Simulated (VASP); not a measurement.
# CaNi2: single point with PBE

The system is CaNi2.

```
Ni Ca
1.0
     0.00000    3.56266    3.56266
     3.56266    0.00000    3.56266
     3.56266    3.56266    0.00000
Ni Ca
4 2
Direct
  0.12500 0.12500 0.62500
  0.12500 0.62500 0.12500
  0.62500 0.12500 0.12500
  0.12500 0.12500 0.12500
  0.75000 0.75000 0.75000
  0.50000 0.50000 0.50000
```

The cell is a database's computed one.

| Item | Value |
| --- | --- |
| Program | VASP 6.6.1 |
| Task | single point |
| Functional | PBE |
| Potentials or basis | VASP PAW PBE potentials, release 64 (Ni, Ca_sv) |
| Cutoff | 520 eV |
| k mesh | 7 × 7 × 7 |
| Occupations | gaussian, width 0.015 eV |
| Spin | collinear spin, ferromagnetic start |
| Starting moments | [1.0, 1.0, 1.0, 1.0, 0.0, 0.0] μB |

```yaml
Pressure: 3.2 GPa
Band_gap_on_the_k_mesh: none (metal or under the smearing width)
Net_moment: 0.60 μB per cell
Site_moments: Ni +0.15; Ca -0.00 μB
Valence_electrons_inside_the_program's_atomic_spheres: Ni 9.25; Ca 8.29
```

Levels at points of the mesh, in eV from the Fermi level:
Spin up:
```csv
k point,band 28,band 29,band 30,band 31,band 32,band 33
"(0.00, 0.00, 0.00)",0.03,0.03,0.49,0.49,0.62,0.62
```
Spin down:
| k point | band 28 | band 29 | band 30 | band 31 | band 32 | band 33 |
| --- | --- | --- | --- | --- | --- | --- |
| (0.00, 0.00, 0.00) | 0.21 | 0.21 | 0.49 | 0.49 | 0.62 | 0.62 |

Run time: 4.3 min on 1 thread of Intel(R) Xeon(R) Platinum 8559C (Emerald Rapids), with other jobs on the host, peak memory 0.34 GiB.
